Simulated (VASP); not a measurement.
# CdSe (F-43m) in VASP: notebook

The runs below take CdSe through single point, with PBE.

All numbers are computed with VASP 6.6.1; they aren't measurements. Logs are shortened: lines on timing, memory, paths and dates and some standing lists are left out, and cuts for length are marked.

## Step 1: The structure

It takes space group F-43m (No. 216, cubic). Conventional cell: a = 6.099 Å, b = 6.099 Å, c = 6.099 Å, α = 90.00°, β = 90.00°, γ = 90.00°. Around Cd (site symmetry -43m) lie 4 Se at 2.64 Å. Around Se (site symmetry -43m) lie 4 Cd at 2.64 Å.

Measurements of this composition are mostly on another form, of space group No. 186.

## Step 2: Single point, PBE

Input file INCAR:

```
PREC     = Accurate       # precision mode
ENCUT    = 520            # plane-wave cutoff, eV
EDIFF    = 1E-7           # SCF threshold, eV
ISMEAR   = 0              # smearing method
SIGMA    = 0.01           # smearing width, eV
LREAL    = False          # projectors in reciprocal space
LASPH    = True           # aspherical terms in the spheres
NELM     = 100            # most SCF steps
ALGO     = Normal         # electronic algorithm
ISIF     = 2              # what is computed and relaxed
LWAVE    = False          # write WAVECAR
LCHARG   = False          # write CHGCAR
GGA      = PE             # functional
NBANDS   = 16             # bands
```

Input file KPOINTS:

```
Automatic mesh
0
Gamma
  7 7 7
```

Input file POSCAR:

```
CdSe
1.0
    0.0000000000      3.0496647307      3.0496647307
    3.0496647307      0.0000000000      3.0496647307
    3.0496647307      3.0496647307      0.0000000000
Cd Se
1 1
Direct
    0.0000000000      0.0000000000      0.0000000000
    0.2500000000      0.2500000000      0.2500000000
```

Potentials or basis: VASP PAW PBE potentials, release 64 (Cd, Se).

Command:

```
$ cat potpaw_PBE.64/Cd/POTCAR potpaw_PBE.64/Se/POTCAR > POTCAR
$ mpirun -np 1 vasp_std > vasp.out
```

OUTCAR:

```text
PREC = Accurate
   ENCUT = 520
   EDIFF = 1E-7
   ISMEAR = 0
   LREAL = False
   LASPH = True
   NELM = 100
   ISIF = 2
   GGA = PE

 ion  position               nearest neighbor table
   1  0.000  0.000  0.000-   2 2.64   2 2.64   2 2.64   2 2.64
   2  0.250  0.250  0.250-   1 2.64   1 2.64   1 2.64   1 2.64

  LATTYP: Found a face centered cubic cell.
 ALAT       =     6.0993294614

  Lattice vectors:

 A1 = (   0.0000000000,   3.0496647307,   3.0496647307)
 A2 = (   3.0496647307,   0.0000000000,   3.0496647307)
 A3 = (   3.0496647307,   3.0496647307,   0.0000000000)

Analysis of symmetry for initial positions (statically):
=====================================================================
 Subroutine PRICEL returns:
 Original cell was already a primitive cell.

 Routine SETGRP: Setting up the symmetry group for a
 face centered cubic supercell.

 Subroutine GETGRP returns: Found 24 space group operations
 (whereof 24 operations were pure point group operations)
 out of a pool of 48 trial point group operations.

The static configuration has the point symmetry T_d .

Analysis of symmetry for dynamics (positions and initial velocities):
=====================================================================
 Subroutine PRICEL returns:
 Original cell was already a primitive cell.

 Routine SETGRP: Setting up the symmetry group for a
 face centered cubic supercell.

 Subroutine GETGRP returns: Found 24 space group operations
 (whereof 24 operations were pure point group operations)
 out of a pool of 48 trial point group operations.

The dynamic configuration has the point symmetry T_d .

 Subroutine INISYM returns: Found 24 space group operations
 (whereof 24 operations are pure point group operations),
 and found     1 'primitive' translations

----------------------------------------------------------------------------------------

                                     Primitive cell

  volume of cell :      56.7265

  direct lattice vectors                    reciprocal lattice vectors
     0.000000000  3.049664731  3.049664731    -0.163952449  0.163952449  0.163952449
     3.049664731  0.000000000  3.049664731     0.163952449 -0.163952449  0.163952449
     3.049664731  3.049664731  0.000000000     0.163952449  0.163952449 -0.163952449

  length of vectors
     4.312877223  4.312877223  4.312877223     0.283973971  0.283973971  0.283973971

  position of ions in fractional coordinates (direct lattice)
     0.000000000  0.000000000  0.000000000
     0.250000000  0.250000000  0.250000000

  ion indices of the primitive-cell ions
   primitive index   ion index
                 1           1
                 2           2

----------------------------------------------------------------------------------------

 KPOINTS: Automatic mesh

Automatic generation of k-mesh.
 Grid dimensions read from file:
 generate k-points for:    7    7    7

 Generating k-lattice:

  Cartesian coordinates                     Fractional coordinates (reciprocal lattice)
    -0.023421778  0.023421778  0.023421778     0.142857143  0.000000000  0.000000000
     0.023421778 -0.023421778  0.023421778     0.000000000  0.142857143  0.000000000
     0.023421778  0.023421778 -0.023421778     0.000000000  0.000000000  0.142857143

  Length of vectors
     0.040567710  0.040567710  0.040567710

  Shift w.r.t. Gamma in fractional coordinates (k-lattice)
     0.000000000  0.000000000  0.000000000

 Subroutine IBZKPT returns following result:
 ===========================================

 Found     20 irreducible k-points:

 Following reciprocal coordinates:
            Coordinates               Weight
  0.000000  0.000000  0.000000      1.000000
  0.142857  0.000000  0.000000      8.000000
  0.285714  0.000000  0.000000      8.000000
  0.428571  0.000000  0.000000      8.000000
  0.142857  0.142857  0.000000      6.000000
  0.285714  0.142857  0.000000     24.000000
[... 12 lines left out ...]
 -0.428571  0.428571  0.142857     24.000000
 -0.285714  0.428571  0.142857     24.000000
   k-points           NKPTS =     20   k-points in BZ     NKDIM =     20   number of bands    NBANDS=     16
   number of dos      NEDOS =    301   number of ions     NIONS =      2
   total plane-waves  NPLWV =  32768
   dimension x,y,z NGX =    32 NGY =   32 NGZ =   32
   dimension x,y,z NGXF=    64 NGYF=   64 NGZF=   64
   ions per type =               1   1
   NGX,Y,Z   is equivalent  to a cutoff of  12.33, 12.33, 12.33 a.u.
   NGXF,Y,Z  is equivalent  to a cutoff of  24.67, 24.67, 24.67 a.u.
 SYSTEM =  unknown system
   PREC   = accura    normal or accurate (medium, high low for compatibility)
   ISTART =      0    job   : 0-new  1-cont  2-samecut
   ICHARG =      2    charge: 1-file 2-atom 10-const
   ISPIN  =      1    spin polarized calculation?
   LNONCOLLINEAR =      F non collinear calculations
   LSORBIT =      F    spin-orbit coupling
   LASPH  =      T    aspherical Exc in radial PAW
   ENCUT  =  520.0 eV  38.22 Ry    6.18 a.u.   8.02  8.02  8.02*2*pi/ulx,y,z
   NELM   =    100;   NELMIN=  2; NELMDL= -5     # of ELM steps
   EDIFF  = 0.1E-06   stopping-criterion for ELM
   LREAL  =      F    real-space projection
   EDIFFG = 0.1E-05   stopping-criterion for IOM
   NSW    =      0    number of steps for IOM
   IBRION =     -1    ionic relax: 0-MD 1-quasi-New 2-CG
   NFREE  =      0    steps in history (QN), initial steepest desc. (CG)
   ISIF   =      2    stress and relaxation
   ISYM   =      2    0-nonsym 1-usesym 2-fastsym
   POTIM  = 0.5000    time-step for ionic-motion
   TEBEG  =    0.0;   TEEND  =   0.0 temperature during run
   PSTRESS=    0.0 pullay stress
   NELECT =      18.0000    total number of electrons
   NUPDOWN=      -1.0000    fix difference up-down
   EMIN   =  10.00;   EMAX   =-10.00  energy-range for DOS
   EFERMI =   0.00;   METHOD = LEGACY
   ISMEAR =     0;   SIGMA  =   0.01  broadening in eV -4-tet -1-fermi 0-gaus
   EFERMI_NEDOS =   21; number of points for ismear=-14 and -15
   IALGO  =     38    algorithm
   IMIX   =      4    mixing-type and parameters
     AMIX     =   0.40;   BMIX     =  1.00
     AMIX_MAG =   1.60;   BMIX_MAG =  1.00
  volume/ion in A,a.u.               =      28.36       191.40
  Fermi-wavevector in a.u.,A,eV,Ry     =   1.116615  2.110097 16.964148  1.246830
  Thomas-Fermi vector in A             =   2.253231
   LORBIT       =      0    0 simple, 1 ext, 2 COOP (PROOUT), +10 PAW based schemes
   GGA     = PE    functional components
   LHFCALC =     F    Hartree Fock is set to
   AEXX    =    0.0000 exact exchange contribution
   IVDW    =     0    specifies the selected vdW correction
   LEPSILON=     F    determine dielectric tensor
   LRPA    =     F    only Hartree local field effects (RPA)
 non-spin polarized calculation
 Gauss-broadening in eV      SIGMA  =   0.01
  energy-cutoff  :      520.00
  volume of cell :       56.73
 maximum number of plane-waves:      1541
   NGX = 17   NGY = 17   NGZ = 17

 number of electron      18.0000005 magnetization

 Free energy of the ion-electron system (eV)
  ---------------------------------------------------
  ext. energy  EPLUGINS =         0.00000000
  ---------------------------------------------------
  free energy    TOTEN  =        -5.47415858 eV

  energy without entropy =       -5.47415858  energy(sigma->0) =       -5.47415858

 E-fermi :   0.9321     XC(G=0):  -8.8470

 val. band max:        0.8769104269   @ k =   0.0000   0.0000   0.0000
 cond. band min:       1.4683383788   @ k =   0.0000   0.0000   0.0000
 fundamental gap:      0.5914279519
 Fermi energy:         0.9320717259

 k-point     1 :       0.0000    0.0000    0.0000
  band No.  band energies     occupation
      1     -11.6699      2.00000
      2      -7.0305      2.00000
      3      -7.0305      2.00000
      4      -7.0305      2.00000
      5      -6.6650      2.00000
      6      -6.6650      2.00000
[... 8 lines left out ...]
     15      11.9573      0.00000
     16      11.9573      0.00000

 k-point     2 :       0.1429    0.0000    0.0000
  band No.  band energies     occupation
      1     -11.6021      2.00000
      2      -7.0090      2.00000
      3      -7.0090      2.00000
      4      -6.9676      2.00000
      5      -6.6659      2.00000
      6      -6.6659      2.00000
[... 8 lines left out ...]
     15      11.0976      0.00000
     16      11.4085      0.00000

 k-point     3 :       0.2857    0.0000    0.0000
  band No.  band energies     occupation
      1     -11.4479      2.00000
      2      -6.9669      2.00000
      3      -6.9669      2.00000
      4      -6.7527      2.00000
      5      -6.6601      2.00000
      6      -6.6601      2.00000
[... 8 lines left out ...]
     15      11.0922      0.00000
     16      11.0922      0.00000

 k-point     4 :       0.4286    0.0000    0.0000
  band No.  band energies     occupation
      1     -11.3229      2.00000
      2      -6.9415      2.00000
      3      -6.9415      2.00000
      4      -6.6450      2.00000
      5      -6.6450      2.00000
      6      -6.4420      2.00000
[... 8 lines left out ...]
     15      12.4292      0.00000
     16      12.4292      0.00000

 k-point     5 :       0.1429    0.1429    0.0000
  band No.  band energies     occupation
      1     -11.5797      2.00000
      2      -6.9877      2.00000
      3      -6.9877      2.00000
      4      -6.9757      2.00000
      5      -6.6785      2.00000
      6      -6.6542      2.00000
[... 8 lines left out ...]
     15      12.1313      0.00000
     16      12.1397      0.00000

 k-point     6 :       0.2857    0.1429    0.0000
  band No.  band energies     occupation
      1     -11.4546      2.00000
      2      -6.9587      2.00000
      3      -6.9411      2.00000
      4      -6.8275      2.00000
      5      -6.6710      2.00000
      6      -6.6442      2.00000
[... 8 lines left out ...]
     15      12.0456      0.00000
     16      12.4749      0.00000

 k-point     7 :       0.4286    0.1429    0.0000
  band No.  band energies     occupation
      1     -11.3203      2.00000
      2      -6.9316      2.00000
      3      -6.9105      2.00000
      4      -6.6976      2.00000
      5      -6.6362      2.00000
      6      -6.4819      2.00000
[... 8 lines left out ...]
     15      12.2721      0.00000
     16      12.9574      0.00000

 k-point     8 :      -0.4286    0.1429    0.0000
  band No.  band energies     occupation
      1     -11.2789      2.00000
      2      -6.9226      2.00000
      3      -6.9104      2.00000
      4      -6.6628      2.00000
      5      -6.6478      2.00000
      6      -6.3414      2.00000
[... 8 lines left out ...]
     15      12.1947      0.00000
     16      12.4193      0.00000

 k-point     9 :      -0.2857    0.1429    0.0000
  band No.  band energies     occupation
      1     -11.3616      2.00000
      2      -6.9385      2.00000
      3      -6.9310      2.00000
      4      -6.6811      2.00000
      5      -6.6720      2.00000
      6      -6.5647      2.00000
[... 8 lines left out ...]
     15      11.8410      0.00000
     16      12.8863      0.00000
[... 96 lines left out ...]
 k-point    15 :       0.4286    0.4286    0.0000
  band No.  band energies     occupation
      1     -11.2131      2.00000
      2      -6.8385      2.00000
      3      -6.7897      2.00000
      4      -6.7897      2.00000
      5      -6.6106      2.00000
      6      -6.3753      2.00000
[... 8 lines left out ...]
     15      13.1616      0.00000
     16      14.6436      0.00000

 k-point    16 :      -0.4286    0.4286    0.0000
  band No.  band energies     occupation
      1     -11.1910      2.00000
      2      -6.8514      2.00000
      3      -6.7888      2.00000
      4      -6.7639      2.00000
      5      -6.6185      2.00000
      6      -6.2677      2.00000
[... 8 lines left out ...]
     15      13.2065      0.00000
     16      14.2434      0.00000

 k-point    17 :       0.4286    0.2857    0.1429
  band No.  band energies     occupation
      1     -11.3400      2.00000
      2      -6.9147      2.00000
      3      -6.8989      2.00000
      4      -6.7455      2.00000
      5      -6.6435      2.00000
      6      -6.5546      2.00000
[... 8 lines left out ...]
     15      12.9361      0.00000
     16      13.8484      0.00000

 k-point    18 :      -0.4286    0.2857    0.1429
  band No.  band energies     occupation
      1     -11.2484      2.00000
      2      -6.8943      2.00000
      3      -6.8721      2.00000
      4      -6.7002      2.00000
      5      -6.6466      2.00000
      6      -6.3192      2.00000
[... 8 lines left out ...]
     15      12.4656      0.00000
     16      13.7690      0.00000

 k-point    19 :      -0.4286    0.4286    0.1429
  band No.  band energies     occupation
      1     -11.2090      2.00000
      2      -6.8506      2.00000
      3      -6.8334      2.00000
      4      -6.7416      2.00000
      5      -6.6298      2.00000
      6      -6.2858      2.00000
[... 8 lines left out ...]
     15      13.2592      0.00000
     16      13.9984      0.00000

 k-point    20 :      -0.2857    0.4286    0.1429
  band No.  band energies     occupation
      1     -11.1993      2.00000
      2      -6.8655      2.00000
      3      -6.8362      2.00000
      4      -6.7042      2.00000
      5      -6.6540      2.00000
      6      -6.2095      2.00000
[... 8 lines left out ...]
     15      12.6539      0.00000
     16      14.5392      0.00000

------------------------ aborting loop because EDIFF is reached ----------------------------------------

  FORCE on cell =-STRESS in cart. coord.  units (eV):
  Direction    XX          YY          ZZ          XY          YZ          ZX
  --------------------------------------------------------------------------------------
  -------------------------------------------------------------------------------------
  Total        0.9444331      0.9444331      0.9444331     -0.0000000      0.0000000     -0.0000000
  in kB       26.6744520     26.6744520     26.6744520     -0.0000000      0.0000000     -0.0000000
  external PRESSURE =      26.6744520 kB  Pullay stress =       0.0000000 kB

 VOLUME and BASIS-vectors are now :
 -----------------------------------------------------------------------------
  energy-cutoff  :      520.00
  volume of cell :       56.73
      direct lattice vectors                 reciprocal lattice vectors
     0.000000000  3.049664731  3.049664731    -0.163952449  0.163952449  0.163952449
     3.049664731  0.000000000  3.049664731     0.163952449 -0.163952449  0.163952449
     3.049664731  3.049664731  0.000000000     0.163952449  0.163952449 -0.163952449

 POSITION                                       TOTAL-FORCE (eV/Angst)
 -----------------------------------------------------------------------------------
      0.00000      0.00000      0.00000        -0.000000     -0.000000     -0.000000
      1.52483      1.52483      1.52483         0.000000      0.000000      0.000000
 -----------------------------------------------------------------------------------
    total drift:                               -0.000000     -0.000000     -0.000000

  FREE ENERGIE OF THE ION-ELECTRON SYSTEM (eV)
  ---------------------------------------------------
  free  energy   TOTEN  =        -5.4741585832 eV

  energy  without entropy=       -5.4741585832  energy(sigma->0) =       -5.47415858
```

Wall time 23 s (1 thread of Intel Xeon Platinum 8259CL at 2.50GHz (Skylake/Cascade Lake), shared host); peak memory 0.18 GiB.

Results:

```
Free energy            : -5.4742 eV
Pressure               : 2.7 GPa
Band gap on the k mesh : 0.59 eV, direct
```

As with any semilocal functional, this PBE gap is likely too small.

(Part 1 of 2 ends here.)
